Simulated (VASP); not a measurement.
A run of VASP 6.6.1:

INCAR

```
SYSTEM = CaGa
PREC = Accurate ; ENCUT = 520
EDIFF = 1E-7 ; ISMEAR = 0
SIGMA = 0.1 ; LREAL = .False.
LASPH = .True. ; NELM = 60
ALGO = Normal ; ISIF = 2
LWAVE = .False. ; LCHARG = .False.
GGA = PE ; NBANDS = 18
```

The input KPOINTS:

```
regular mesh
0
Gamma
  6 6 4
  0 0 0
```

File POSCAR:

```
CaGa
1.0
    3.4846455723      0.0000000000      0.0000000000
   -1.7423227861      3.0177915887      0.0000000000
    0.0000000000      0.0000000000      4.9289543898
Ca Ga
1 1
Direct
    0.6666666700      0.3333333300      0.0000000000
    0.3333333300      0.6666666700      0.5000000000
```

Potentials or basis: VASP PAW PBE potentials, release 64 (Ca_sv, Ga_d).

The run is started by

```bash
$ cat potpaw_PBE.64/Ca_sv/POTCAR potpaw_PBE.64/Ga_d/POTCAR > POTCAR
$ mpirun -np 1 vasp_std > vasp.out
```

Hardware: 1 thread of Intel(R) Xeon(R) 6975P-C (Granite Rapids) (shared host).

Q: Estimate the wall time of this run.

A: It took 15 s on 1 thread of Intel(R) Xeon(R) 6975P-C (Granite Rapids), with other jobs on the host, peak memory 0.18 GiB. Counts: scf iterations 14, k points 21.
